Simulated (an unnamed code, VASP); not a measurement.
# AlAs in two plane-wave programs

Aim: how closely do two programs agree when they are given the same cell, functional and k mesh? The cell is taken from a series of runs on this material, whose earlier steps may have relaxed, scaled, displaced or heated it; both programs get it as it stands.

Program: the unnamed code. Level of theory: plane waves, with VASP 6.6.1 beside it; PBE. Results are calculated unless marked as measured.

## 1. Set-up

The structure is orthorhombic, space group Imm2 (No. 44). The conventional cell has a = 3.969 Å, b = 4.052 Å, c = 5.780 Å, α = 90.00°, β = 90.00°, γ = 90.00°. Nearest to Al lie 4 As at 2.46 to 2.48 Å. Nearest to As lie 4 Al at 2.46 to 2.48 Å. Farther neighbours are not listed.

As a file:

```cif
data_structure
_symmetry_space_group_name_H-M 'Imm2'
_symmetry_Int_Tables_number 44
_cell_length_a 3.9693
_cell_length_b 4.0524
_cell_length_c 5.7802
_cell_angle_alpha 90.000
_cell_angle_beta 90.000
_cell_angle_gamma 90.000
_cell_volume 92.98
loop_
_atom_site_label
_atom_site_type_symbol
_atom_site_symmetry_multiplicity
_atom_site_Wyckoff_symbol
_atom_site_fract_x
_atom_site_fract_y
_atom_site_fract_z
_atom_site_occupancy
Al1 Al 2 a 0.00000 0.00000 0.00146 1
As1 As 2 b 0.50000 0.00000 0.74854 1
```

## 2. VASP: zone-centre phonons, PBE

Second derivatives magnify differences that forces hide, and they need a tight electronic threshold.

Lines of VASP's logs that name or quote its potential files are left out.

The input, INCAR:

```
SYSTEM = AlAs
PREC = Accurate
ENCUT = 500
EDIFF = 1E-08
NELM = 120
ISMEAR = 0
SIGMA = 0.01
LREAL = .FALSE.
ALGO = Normal
GGA = PE
NBANDS = 10
LORBIT = 11
LWAVE = .FALSE.
LCHARG = .FALSE.
ISIF = 2
IBRION = 8
LASPH = .TRUE.
GGA_COMPAT = .FALSE.
EFERMI = MIDGAP
KPAR = 2
```

The input, POSCAR:

```
AlAs
1.0
   -0.0293627844      2.8361016798      2.8900842419
    2.8361016798     -0.0293627844      2.8900842419
    2.8067388955      2.8067388955      0.0000000000
Al As
1 1
Direct
    0.0014630834      0.0014630834      0.9985369166
    0.7485369166      0.7485369166      0.7514630834
```

The input, KPOINTS:

```
Automatic mesh
0
Gamma
12 12 12
0 0 0
```

The projector-augmented-wave data sets are Al and As (PBE family, release 64).

Started as:

```
mpirun -np 2 vasp_std
```

Numbers of over 12 decimals in the logs are rounded to 6 here.

What it wrote:

```text
[banner, memory and clock lines left out]
running    2 mpi-ranks, on    1 nodes
 distrk:  each k-point on    1 cores,    2 groups
 distr:  one band on    1 cores,    1 groups

 POSCAR found type information on POSCAR AlAs
 POSCAR found :  2 types and       2 ions
 LDA part: xc-table for (Slater+PW92), standard interpolation
 POSCAR, INCAR and KPOINTS ok, starting setup
 FFT: planning ... GRIDC
 FFT: planning ... GRID_SOFT
 FFT: planning ... GRID
 WAVECAR not read
 entering main loop
       N       E                     dE             d eps       ncg     rms          rms(c)
DAV:   1     0.134862287433E+02    0.13486E+02   -0.29184E+03  5624   0.578E+02
DAV:   2    -0.869771146922E+01   -0.22184E+02   -0.21291E+02  7274   0.877E+01
DAV:   3    -0.959344779808E+01   -0.89574E+00   -0.89442E+00  7028   0.186E+01
DAV:   4    -0.960010307567E+01   -0.66553E-02   -0.66548E-02  6566   0.187E+00
DAV:   5    -0.960022171793E+01   -0.11864E-03   -0.11864E-03  6694   0.240E-01    0.315E+00
DAV:   6    -0.941319849102E+01    0.18702E+00   -0.35601E-01  5968   0.230E+00    0.182E+00
DAV:   7    -0.938188885973E+01    0.31310E-01   -0.16751E-01  6566   0.172E+00    0.672E-01
DAV:   8    -0.938244817184E+01   -0.55931E-03   -0.11366E-02  6022   0.533E-01    0.109E-01
DAV:   9    -0.938257411253E+01   -0.12594E-03   -0.41276E-04  6632   0.126E-01    0.633E-02
DAV:  10    -0.938271285095E+01   -0.13874E-03   -0.20545E-04  6202   0.825E-02    0.859E-03
DAV:  11    -0.938271461694E+01   -0.17660E-05   -0.23087E-05  6858   0.206E-02    0.680E-03
DAV:  12    -0.938271458919E+01    0.27752E-07   -0.16292E-06  6254   0.731E-03    0.251E-03
DAV:  13    -0.938271471781E+01   -0.12862E-06   -0.44591E-07  6378   0.319E-03    0.151E-03
DAV:  14    -0.938271472622E+01   -0.84067E-08   -0.21877E-08  6374   0.834E-04
   1 F= -.93827147E+01 E0= -.93827147E+01  d E =0.000000E+00
 Linear response reoptimize wavefunctions to high precision
DAV:   1    -0.938271473231E+01   -0.60962E-08   -0.24922E-09  6622   0.256E-04
DAV:   2    -0.938271473232E+01   -0.41496E-11   -0.41486E-11  3114   0.470E-05
 Linear response DOF=           4
 Linear response progress:
  Degree of freedom:   1/  4
       N       E                     dE             d eps       ncg     rms          rms(c)
RMM:   1    -0.709490364718E-02   -0.70949E-02    0.61552E-04 43160   0.540E-01
RMM:   2    -0.591738377018E-02    0.11775E-02   -0.51399E-04 26836   0.140E-01    0.457E-02
RMM:   3    -0.584814634019E-02    0.69237E-04   -0.20860E-05 28621   0.313E-02    0.289E-02
RMM:   4    -0.578612377496E-02    0.62023E-04   -0.17405E-05 27240   0.309E-02    0.212E-03
RMM:   5    -0.577598595100E-02    0.10138E-04   -0.42195E-07 29587   0.386E-03    0.101E-03
RMM:   6    -0.577029544271E-02    0.56905E-05   -0.55897E-08 28865   0.169E-03    0.351E-04
RMM:   7    -0.576975334944E-02    0.54209E-06   -0.11324E-07 29660   0.516E-04    0.106E-04
RMM:   8    -0.576966968737E-02    0.83662E-07   -0.15348E-07 29822   0.161E-04    0.260E-05
RMM:   9    -0.576965521940E-02    0.14468E-07   -0.19261E-08 30521   0.458E-05    0.664E-06
RMM:  10    -0.576964138491E-02    0.13834E-07   -0.10982E-08 30796   0.162E-05    0.156E-06
RMM:  11    -0.576964528747E-02   -0.39026E-08    0.75613E-10 32306   0.707E-06    0.103E-06
 first order change of Fermi-energy   0.56833E-05
 force on displaced ion       1 direction 1 :  -8.941  -0.115   0.000
 Linear response progress:
  Degree of freedom:   2/  4
       N       E                     dE             d eps       ncg     rms          rms(c)
RMM:   1    -0.707650496424E-02   -0.70765E-02    0.19309E-03 13420   0.545E-01
RMM:   2    -0.599300537185E-02    0.10835E-02   -0.50732E-04  8710   0.138E-01    0.462E-02
RMM:   3    -0.593016108826E-02    0.62844E-04   -0.20223E-05  9170   0.313E-02    0.291E-02
RMM:   4    -0.587926989451E-02    0.50891E-04   -0.17922E-05  8793   0.302E-02    0.236E-03
RMM:   5    -0.586839127003E-02    0.10879E-04   -0.66117E-07  9432   0.417E-03    0.985E-04
RMM:   6    -0.586299551709E-02    0.53958E-05   -0.12069E-07  9263   0.165E-03    0.376E-04
RMM:   7    -0.586229251525E-02    0.70300E-06   -0.23337E-08  9412   0.520E-04    0.125E-04
RMM:   8    -0.586213048805E-02    0.16203E-06   -0.66673E-09  9448   0.177E-04    0.329E-05
RMM:   9    -0.586212258026E-02    0.79078E-08   -0.11234E-09  9667   0.530E-05    0.842E-06
 first order change of Fermi-energy   0.13626E+01
 force on displaced ion       1 direction 3 :   0.000   0.000  -9.046
 Linear response progress:
  Degree of freedom:   3/  4
       N       E                     dE             d eps       ncg     rms          rms(c)
RMM:   1    -0.447173979330E-01   -0.44717E-01    0.86193E-02 40365   0.116E+00
RMM:   2    -0.447851302149E-01   -0.67732E-04   -0.84650E-04 27677   0.194E-01    0.835E-02
RMM:   3    -0.449873857793E-01   -0.20226E-03   -0.56717E-05 28700   0.404E-02    0.486E-02
RMM:   4    -0.454390884082E-01   -0.45170E-03   -0.49457E-05 28251   0.381E-02    0.610E-03
RMM:   5    -0.454361361393E-01    0.29523E-05   -0.16679E-06 29626   0.754E-03    0.218E-03
RMM:   6    -0.454292359105E-01    0.69002E-05   -0.62192E-08 30592   0.107E-03    0.129E-03
RMM:   7    -0.454254767212E-01    0.37592E-05   -0.67179E-08 29274   0.891E-04    0.905E-05
RMM:   8    -0.454255319713E-01   -0.55250E-07   -0.11130E-07 30742   0.179E-04    0.595E-05
RMM:   9    -0.454257191268E-01   -0.18716E-06   -0.37078E-08 30287   0.756E-05    0.966E-06
RMM:  10    -0.454257461755E-01   -0.27049E-07   -0.21467E-08 32073   0.168E-05    0.511E-06
RMM:  11    -0.454257538829E-01   -0.77074E-08   -0.71843E-09 30875   0.100E-05    0.745E-07
 first order change of Fermi-energy   0.71588E-04
 force on displaced ion       2 direction 1 :  -8.939  -0.116   0.000
 Linear response progress:
  Degree of freedom:   4/  4
       N       E                     dE             d eps       ncg     rms          rms(c)
RMM:   1    -0.447771290604E-01   -0.44777E-01    0.88266E-02 12760   0.116E+00
RMM:   2    -0.448972646989E-01   -0.12014E-03   -0.86032E-04  8967   0.194E-01    0.853E-02
RMM:   3    -0.451055675953E-01   -0.20830E-03   -0.62667E-05  9201   0.415E-02    0.495E-02
RMM:   4    -0.455695127417E-01   -0.46395E-03   -0.55480E-05  9006   0.392E-02    0.636E-03
RMM:   5    -0.455671824119E-01    0.23303E-05   -0.19518E-06  9448   0.798E-03    0.227E-03
RMM:   6    -0.455598314820E-01    0.73509E-05   -0.42107E-08  9740   0.112E-03    0.131E-03
RMM:   7    -0.455565007917E-01    0.33307E-05   -0.28011E-08  9364   0.857E-04    0.135E-04
RMM:   8    -0.455564594177E-01    0.41374E-07   -0.57583E-09  9753   0.200E-04    0.492E-05
RMM:   9    -0.455564928194E-01   -0.33402E-07   -0.33207E-09  9675   0.678E-05    0.243E-05
RMM:  10    -0.455565794148E-01   -0.86595E-07   -0.33554E-09  9875   0.310E-05    0.439E-06
RMM:  11    -0.455565874874E-01   -0.80726E-08   -0.79164E-09 10229   0.116E-05    0.238E-06
 first order change of Fermi-energy  -0.13619E+01
 force on displaced ion       2 direction 3 :   0.000   0.000  -9.043
 Linear response finished
```

OUTCAR, selected parts (step 2):

```text
ion  position               nearest neighbor table
   1  0.001  0.001  0.999-   2 2.46   2 2.46   2 2.48   2 2.48
   2  0.749  0.749  0.751-   1 2.46   1 2.46   1 2.48   1 2.48

  LATTYP: Found a body centered orthorhombic cell.
 ALAT       =     3.9693282121
 B/A-ratio  =     1.0209230608
 C/A-ratio  =     1.4562082486

 Subroutine GETGRP returns: Found  4 space group operations
 (whereof  4 operations were pure point group operations)

The static configuration has the point symmetry C_2v.

 Found    280 irreducible k-points:

   k-points           NKPTS =    280   k-points in BZ     NKDIM =    280   number of bands    NBANDS=     10

   dimension x,y,z NGX =    30 NGY =   30 NGZ =   30
   dimension x,y,z NGXF=    60 NGYF=   60 NGZF=   60

   ENCUT  =  500.0 eV  36.75 Ry    6.06 a.u.   7.38  7.38  7.24*2*pi/ulx,y,z

   NELECT =       8.0000    total number of electrons

 k-points in reciprocal lattice and weights: Automatic mesh
   0.00000000  0.00000000  0.00000000       0.001
   0.08333333  0.00000000  0.00000000       0.002
   0.16666667  0.00000000  0.00000000       0.002
   0.25000000  0.00000000  0.00000000       0.002
   0.33333333 -0.00000000  0.00000000       0.002
   0.41666667 -0.00000000  0.00000000       0.002
   0.50000000  0.00000000  0.00000000       0.001
   0.08333333  0.08333333  0.00000000       0.001
   0.16666667  0.08333333  0.00000000       0.002
[...]
0.25000000  0.25000000  0.50000000       0.001
  -0.25000000  0.25000000  0.50000000       0.001

 average (electrostatic) potential at core
       1 -76.4282       2 -49.7890

  Total        0.3667386      0.3667386      0.0506879      0.3186802     -0.0000000     -0.0000000
  in kB       12.6394940     12.6394940      1.7469378     10.9831818     -0.0000000     -0.0000000
  external PRESSURE =       9.0086420 kB  Pullay stress =       0.0000000 kB

  energy-cutoff  :      500.00
  volume of cell :       46.49
      direct lattice vectors                 reciprocal lattice vectors
    -0.029362784  2.836101680  2.890084242    -0.174491782  0.174491782  0.173005338
     2.836101680 -0.029362784  2.890084242     0.174491782 -0.174491782  0.173005338
     2.806738896  2.806738896  0.000000000     0.178142684  0.178142684 -0.173005338

 POSITION                                       TOTAL-FORCE (eV/Angst)
 -----------------------------------------------------------------------------------
      2.80674      2.80674      0.00846        -0.000000     -0.000000      0.001763
      4.21011      4.21011      4.32667         0.000000      0.000000     -0.001763
 -----------------------------------------------------------------------------------
    total drift:                                0.000000      0.000000     -0.000005

 Eigenvectors and eigenvalues of the dynamical matrix
 ----------------------------------------------------

   1 f  =   10.562564 THz    66.366548 2PiTHz  352.329214 cm-1    43.683236 meV
             X         Y         Z           dx          dy          dz
      2.806739  2.806739  0.008457    -0.606323   -0.606323    0.000000
      4.210108  4.210108  4.326669     0.363830    0.363830   -0.000000

   2 f  =   10.556294 THz    66.327150 2PiTHz  352.120058 cm-1    43.657303 meV
             X         Y         Z           dx          dy          dz
      2.806739  2.806739  0.008457    -0.000000   -0.000000   -0.857493
      4.210108  4.210108  4.326669     0.000000    0.000000    0.514495

   3 f  =   10.426946 THz    65.514434 2PiTHz  347.805481 cm-1    43.122364 meV
             X         Y         Z           dx          dy          dz
      2.806739  2.806739  0.008457     0.606337   -0.606337    0.000000
      4.210108  4.210108  4.326669    -0.363807    0.363807   -0.000000

   4 f/i=    0.000317 THz     0.001991 2PiTHz    0.010571 cm-1     0.001311 meV
             X         Y         Z           dx          dy          dz
      2.806739  2.806739  0.008457     0.363830    0.363830   -0.000000
      4.210108  4.210108  4.326669     0.606323    0.606323   -0.000000

   5 f/i=    0.000721 THz     0.004533 2PiTHz    0.024065 cm-1     0.002984 meV
             X         Y         Z           dx          dy          dz
      2.806739  2.806739  0.008457    -0.363806    0.363807   -0.000000
      4.210108  4.210108  4.326669    -0.606337    0.606337   -0.000000

   6 f/i=    0.000789 THz     0.004958 2PiTHz    0.026319 cm-1     0.003263 meV
             X         Y         Z           dx          dy          dz
      2.806739  2.806739  0.008457    -0.000000    0.000000    0.514495
      4.210108  4.210108  4.326669    -0.000000    0.000000    0.857493

 ELASTIC MODULI CONTR FROM IONIC RELAXATION (kBar)
 Direction    XX          YY          ZZ          XY          YZ          ZX
 --------------------------------------------------------------------------------
 XX          -0.4373     -0.4373     -0.8604     -9.4470      0.0000      0.0000
 YY          -0.4373     -0.4373     -0.8604     -9.4470      0.0000      0.0000
 ZZ          -0.8604     -0.8604     -1.6926    -18.5852      0.0000      0.0000
 XY          -9.4470     -9.4470    -18.5852   -204.0679      0.0000      0.0000
 YZ           0.0000      0.0000      0.0000      0.0000   -212.5579    -21.6205
 ZX           0.0000      0.0000      0.0000      0.0000    -21.6205   -206.5131
 --------------------------------------------------------------------------------
```

(Continued in part 2 of 2.)

[Lines on the potential files, build, host, timing and source positions are cut from VASP's logs without a mark.]

[Logs are printed without paths, hosts, clocks, repeated set-up lines and the standing remarks that a program may print on its own settings, such as how far it seeks lower states.]

[Hosts, paths, dates, database ids (printed as entryN), source tags and the programs' standing remarks are cut or masked in the printed files.]

[VASP runs that did not converge can be left out without a line of their own.]
